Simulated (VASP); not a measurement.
# Mo3Os (Pm-3n) in VASP: single point with r2SCAN

Aim: the single point of Mo3Os with r2SCAN.

Program: VASP 6.6.1. These are calculated values, not measurements. Logs are shortened: lines on timing, memory, paths and dates and some standing lists are left out, and cuts for length are marked.

**1. The cell of the first run**

It takes space group Pm-3n (No. 223, cubic). Conventional cell: a = 4.943 Å, b = 4.943 Å, c = 4.943 Å, α = 90.00°, β = 90.00°, γ = 90.00°. Within 3.6 Å of Os (site symmetry m-3) lie 12 Mo at 2.76 Å. Within 3.3 Å of Mo (site symmetry -4m2) lie 10 Mo at 2.47 to 3.03 Å and 4 Os at 2.76 Å.

**2. Single point, r2SCAN**

The input, POSCAR:

```
Mo3Os
1.0
    4.9433470000      0.0000000000      0.0000000000
    0.0000000000      4.9433470000      0.0000000000
    0.0000000000      0.0000000000      4.9433470000
Os Mo
2 6
Direct
    0.0000000000      0.0000000000      0.0000000000
    0.5000000000      0.5000000000      0.5000000000
    0.2500000000      0.0000000000      0.5000000000
    0.5000000000      0.7500000000      0.0000000000
    0.7500000000      0.0000000000      0.5000000000
    0.5000000000      0.2500000000      0.0000000000
    0.0000000000      0.5000000000      0.7500000000
    0.0000000000      0.5000000000      0.2500000000
```

The input, INCAR.step1:

```
SYSTEM = Mo3Os
  ALGO = Normal
  EDIFF = 1E-4
  ENCUT = 520
  GGA = PE
  ISMEAR = 0
  LASPH = .TRUE.
  LCHARG = .FALSE.
  LREAL = .FALSE.
  LWAVE = .TRUE.
  NBANDS = 60
  NELM = 60
  PREC = Accurate
  SIGMA = 0.1716
```

The input, INCAR.step2:

```
SYSTEM = Mo3Os
  ALGO = Normal
  EDIFF = 1E-6
  ENCUT = 520
  ISIF = 2
  ISMEAR = 0
  ISTART = 1
  LASPH = .TRUE.
  LCHARG = .FALSE.
  LMIXTAU = .TRUE.
  LREAL = .FALSE.
  LWAVE = .FALSE.
  METAGGA = R2SCAN
  NBANDS = 60
  NELM = 60
  PREC = Accurate
  SIGMA = 0.1716
```

The input, KPOINTS:

```
k-points
0
G
  7 7 7
  0 0 0
```

Potentials or basis: VASP PAW PBE potentials, release 64 (Os, Mo_sv).

Launch:

```bash
$ cat potpaw_PBE.64/Os/POTCAR potpaw_PBE.64/Mo_sv/POTCAR > POTCAR
$ cp INCAR.step1 INCAR
$ mpirun -np 1 vasp_std > vasp.out
$ cp INCAR.step2 INCAR
$ mpirun -np 1 vasp_std > vasp.out
```

OUTCAR:

```text
SYSTEM = Mo3Os
   EDIFF = 1E-6
   ENCUT = 520
   ISIF = 2
   ISMEAR = 0
   ISTART = 1
   LASPH = .TRUE.
   LREAL = .FALSE.
   METAGGA = R2SCAN
   NELM = 60
   PREC = Accurate

 ion  position               nearest neighbor table
   1  0.000  0.000  0.000-   3 2.76   4 2.76   5 2.76   6 2.76   7 2.76   8 2.76   3 2.76   5 2.76
                             7 2.76   8 2.76   4 2.76   6 2.76
   2  0.500  0.500  0.500-   3 2.76   4 2.76   5 2.76   6 2.76   7 2.76   8 2.76   4 2.76   6 2.76
                             3 2.76   5 2.76   7 2.76   8 2.76
   3  0.250  0.000  0.500-   5 2.47   5 2.47   1 2.76   1 2.76   2 2.76   2 2.76   8 3.03   4 3.03
                             4 3.03   6 3.03   6 3.03   7 3.03   8 3.03   7 3.03
   4  0.500  0.750  0.000-   6 2.47   6 2.47   1 2.76   2 2.76   2 2.76   1 2.76   8 3.03   5 3.03
                             3 3.03   5 3.03   3 3.03   7 3.03   7 3.03   8 3.03
   5  0.750  0.000  0.500-   3 2.47   3 2.47   1 2.76   1 2.76   2 2.76   2 2.76   8 3.03   4 3.03
                             4 3.03   6 3.03   6 3.03   7 3.03   8 3.03   7 3.03
   6  0.500  0.250  0.000-   4 2.47   4 2.47   1 2.76   2 2.76   2 2.76   1 2.76   8 3.03   3 3.03
                             3 3.03   5 3.03   5 3.03   7 3.03   7 3.03   8 3.03
   7  0.000  0.500  0.750-   8 2.47   8 2.47   1 2.76   2 2.76   1 2.76   2 2.76   3 3.03   4 3.03
                             5 3.03   3 3.03   5 3.03   6 3.03   4 3.03   6 3.03
   8  0.000  0.500  0.250-   7 2.47   7 2.47   1 2.76   2 2.76   1 2.76   2 2.76   3 3.03   4 3.03
                             5 3.03   3 3.03   5 3.03   6 3.03   4 3.03   6 3.03

  LATTYP: Found a simple cubic cell.
 ALAT       =     4.9433470000

  Lattice vectors:

 A1 = (   4.9433470000,   0.0000000000,   0.0000000000)
 A2 = (   0.0000000000,   4.9433470000,   0.0000000000)
 A3 = (   0.0000000000,   0.0000000000,   4.9433470000)

Analysis of symmetry for initial positions (statically):
=====================================================================
 Subroutine PRICEL returns:
 Original cell was already a primitive cell.

 Routine SETGRP: Setting up the symmetry group for a
 simple cubic supercell.

 Subroutine GETGRP returns: Found 48 space group operations
 (whereof 24 operations were pure point group operations)
 out of a pool of 48 trial point group operations.

The static configuration has the point symmetry T_h .
 The point group associated with its full space group is O_h .

Analysis of symmetry for dynamics (positions and initial velocities):
=====================================================================
 Subroutine PRICEL returns:
 Original cell was already a primitive cell.

 Routine SETGRP: Setting up the symmetry group for a
 simple cubic supercell.

 Subroutine GETGRP returns: Found 48 space group operations
 (whereof 24 operations were pure point group operations)
 out of a pool of 48 trial point group operations.

The dynamic configuration has the point symmetry T_h .
 The point group associated with its full space group is O_h .

 Subroutine INISYM returns: Found 48 space group operations
 (whereof 24 operations are pure point group operations),
 and found     1 'primitive' translations

----------------------------------------------------------------------------------------

                                     Primitive cell

  volume of cell :     120.7990

  direct lattice vectors                    reciprocal lattice vectors
     4.943347000  0.000000000  0.000000000     0.202292091  0.000000000  0.000000000
     0.000000000  4.943347000  0.000000000     0.000000000  0.202292091  0.000000000
     0.000000000  0.000000000  4.943347000     0.000000000  0.000000000  0.202292091

  length of vectors
     4.943347000  4.943347000  4.943347000     0.202292091  0.202292091  0.202292091

  position of ions in fractional coordinates (direct lattice)
     0.000000000  0.000000000  0.000000000
     0.500000000  0.500000000  0.500000000
     0.250000000  0.000000000  0.500000000
     0.500000000  0.750000000  0.000000000
     0.750000000  0.000000000  0.500000000
     0.500000000  0.250000000  0.000000000
     0.000000000  0.500000000  0.750000000
     0.000000000  0.500000000  0.250000000

  ion indices of the primitive-cell ions
   primitive index   ion index
                 1           1
                 2           2
                 3           3
                 4           4
                 5           5
                 6           6
                 7           7
                 8           8

----------------------------------------------------------------------------------------

 KPOINTS: k-points

Automatic generation of k-mesh.
 Grid dimensions read from file:
 generate k-points for:    7    7    7

 Generating k-lattice:

  Cartesian coordinates                     Fractional coordinates (reciprocal lattice)
     0.028898870  0.000000000  0.000000000     0.142857143  0.000000000  0.000000000
     0.000000000  0.028898870  0.000000000     0.000000000  0.142857143  0.000000000
     0.000000000  0.000000000  0.028898870     0.000000000  0.000000000  0.142857143

  Length of vectors
     0.028898870  0.028898870  0.028898870

  Shift w.r.t. Gamma in fractional coordinates (k-lattice)
     0.000000000  0.000000000  0.000000000

 Subroutine IBZKPT returns following result:
 ===========================================

 Found     20 irreducible k-points:

 Following reciprocal coordinates:
            Coordinates               Weight
  0.000000  0.000000  0.000000      1.000000
  0.142857  0.000000  0.000000      6.000000
  0.285714  0.000000  0.000000      6.000000
  0.428571  0.000000  0.000000      6.000000
  0.142857  0.142857  0.000000     12.000000
  0.285714  0.142857  0.000000     24.000000
[... 12 lines left out ...]
  0.428571  0.428571  0.285714     24.000000
  0.428571  0.428571  0.428571      8.000000
   k-points           NKPTS =     20   k-points in BZ     NKDIM =     20   number of bands    NBANDS=     60
   number of dos      NEDOS =    301   number of ions     NIONS =      8
   total plane-waves  NPLWV =  64000
   dimension x,y,z NGX =    40 NGY =   40 NGZ =   40
   dimension x,y,z NGXF=    80 NGYF=   80 NGZF=   80
   ions per type =               2   6
   NGX,Y,Z   is equivalent  to a cutoff of  13.45, 13.45, 13.45 a.u.
   NGXF,Y,Z  is equivalent  to a cutoff of  26.90, 26.90, 26.90 a.u.
 SYSTEM =  Mo3Os
   PREC   = accura    normal or accurate (medium, high low for compatibility)
   ISTART =      1    job   : 0-new  1-cont  2-samecut
   ICHARG =      0    charge: 1-file 2-atom 10-const
   ISPIN  =      1    spin polarized calculation?
   LNONCOLLINEAR =      F non collinear calculations
   LSORBIT =      F    spin-orbit coupling
   LASPH  =      T    aspherical Exc in radial PAW
   ENCUT  =  520.0 eV  38.22 Ry    6.18 a.u.   9.19  9.19  9.19*2*pi/ulx,y,z
   NELM   =     60;   NELMIN=  2; NELMDL=  0     # of ELM steps
   EDIFF  = 0.1E-05   stopping-criterion for ELM
   LREAL  =      F    real-space projection
   EDIFFG = 0.1E-04   stopping-criterion for IOM
   NSW    =      0    number of steps for IOM
   IBRION =     -1    ionic relax: 0-MD 1-quasi-New 2-CG
   NFREE  =      0    steps in history (QN), initial steepest desc. (CG)
   ISIF   =      2    stress and relaxation
   ISYM   =      2    0-nonsym 1-usesym 2-fastsym
   POTIM  = 0.5000    time-step for ionic-motion
   TEBEG  =    0.0;   TEEND  =   0.0 temperature during run
   PSTRESS=    0.0 pullay stress
   NELECT =     100.0000    total number of electrons
   NUPDOWN=      -1.0000    fix difference up-down
   EMIN   =  10.00;   EMAX   =-10.00  energy-range for DOS
   EFERMI =   0.00;   METHOD = LEGACY
   ISMEAR =     0;   SIGMA  =   0.17  broadening in eV -4-tet -1-fermi 0-gaus
   EFERMI_NEDOS =   21; number of points for ismear=-14 and -15
   IALGO  =     38    algorithm
   IMIX   =      4    mixing-type and parameters
     AMIX     =   0.40;   BMIX     =  1.00
     AMIX_MAG =   1.60;   BMIX_MAG =  1.00
  volume/ion in A,a.u.               =      15.10       101.90
  Fermi-wavevector in a.u.,A,eV,Ry     =   1.537165  2.904820 32.148870  2.362875
  Thomas-Fermi vector in A             =   2.643712
   LORBIT       =      0    0 simple, 1 ext, 2 COOP (PROOUT), +10 PAW based schemes
   METAGGA = R2SCAN    functional components
   LHFCALC =     F    Hartree Fock is set to
   AEXX    =    0.0000 exact exchange contribution
   IVDW    =     0    specifies the selected vdW correction
   LEPSILON=     F    determine dielectric tensor
   LRPA    =     F    only Hartree local field effects (RPA)
 non-spin polarized calculation
 Gauss-broadening in eV      SIGMA  =   0.17
  energy-cutoff  :      520.00
  volume of cell :      120.80
 maximum number of plane-waves:      3265
 NGX is ok and might be reduce to    40
   NGX = 19   NGY = 19   NGZ = 19

 number of electron      99.9999998 magnetization

 Free energy of the ion-electron system (eV)
  ---------------------------------------------------
  ext. energy  EPLUGINS =         0.00000000
  ---------------------------------------------------
  free energy    TOTEN  =      -262.50369780 eV

  energy without entropy =     -262.39803139  energy(sigma->0) =     -262.45086459

 E-fermi :  11.8730     XC(G=0): -14.8483

 val. band max:       11.7784844394   @ k =   0.1429   0.0000   0.0000
 cond. band min:      11.8769707074   @ k =   0.4286   0.4286   0.4286
 fundamental gap:      0.0984862681
 Fermi energy:        11.8729799751

 k-point     1 :       0.0000    0.0000    0.0000
  band No.  band energies     occupation
      1     -51.3817      2.00000
      2     -51.2710      2.00000
      3     -51.2710      2.00000
      4     -50.9509      2.00000
      5     -50.9509      2.00000
      6     -50.9509      2.00000
[... 52 lines left out ...]
     59      14.2846      0.00000
     60      15.1391      0.00000

 k-point     2 :       0.1429    0.0000    0.0000
  band No.  band energies     occupation
      1     -51.3727      2.00000
      2     -51.2750      2.00000
      3     -51.2592      2.00000
      4     -50.9688      2.00000
      5     -50.9510      2.00000
      6     -50.9510      2.00000
[... 1131 lines left out ...]
      4     -51.0951      2.00000
      5     -51.0951      2.00000
      6     -51.0862      2.00000
[... 52 lines left out ...]
     59      13.7731      0.00000
     60      14.1232      0.00000

------------------------ aborting loop because EDIFF is reached ----------------------------------------

  FORCE on cell =-STRESS in cart. coord.  units (eV):
  Direction    XX          YY          ZZ          XY          YZ          ZX
  --------------------------------------------------------------------------------------
  -------------------------------------------------------------------------------------
  Total        4.5807797      4.5807797      4.5807797     -0.0000000      0.0000000     -0.0000000
  in kB       60.7556534     60.7556534     60.7556534     -0.0000000      0.0000000     -0.0000000
  external PRESSURE =      60.7556534 kB  Pullay stress =       0.0000000 kB

 VOLUME and BASIS-vectors are now :
 -----------------------------------------------------------------------------
  energy-cutoff  :      520.00
  volume of cell :      120.80
      direct lattice vectors                 reciprocal lattice vectors
     4.943347000  0.000000000  0.000000000     0.202292091  0.000000000  0.000000000
     0.000000000  4.943347000  0.000000000     0.000000000  0.202292091  0.000000000
     0.000000000  0.000000000  4.943347000     0.000000000  0.000000000  0.202292091

 POSITION                                       TOTAL-FORCE (eV/Angst)
 -----------------------------------------------------------------------------------
      0.00000      0.00000      0.00000         0.000000      0.000000     -0.000000
      2.47167      2.47167      2.47167         0.000000      0.000000     -0.000000
      1.23584      0.00000      2.47167         0.000000     -0.000000     -0.000000
      2.47167      3.70751      0.00000        -0.000000      0.000000     -0.000000
      3.70751      0.00000      2.47167        -0.000000      0.000000      0.000000
      2.47167      1.23584      0.00000        -0.000000     -0.000000      0.000000
      0.00000      2.47167      3.70751        -0.000000      0.000000     -0.000000
      0.00000      2.47167      1.23584         0.000000      0.000000     -0.000000
 -----------------------------------------------------------------------------------
    total drift:                                0.000000     -0.000000      0.000000

  FREE ENERGIE OF THE ION-ELECTRON SYSTEM (eV)
  ---------------------------------------------------
  free  energy   TOTEN  =      -262.5036978006 eV

  energy  without entropy=     -262.3980313864  energy(sigma->0) =     -262.45086459
```

Run time: 5 min. Hardware: 1 thread of Intel Xeon Platinum 8488C (Sapphire Rapids), shared host; peak memory 0.32 GiB.

Results:

* Free energy: -262.5037 eV
* Pressure: 6.1 GPa
* Band gap on the k mesh: zero (bands 50 and 51 overlap by 0.67 eV)

Caveat: the cell stands under pressure; the PAW data sets were made with another functional, which shifts forces and pressure a little; spin-orbit coupling is left out, which moves the levels of the heavy elements.

The gap in the log of VASP goes by the Fermi energy; the results here count the filled bands.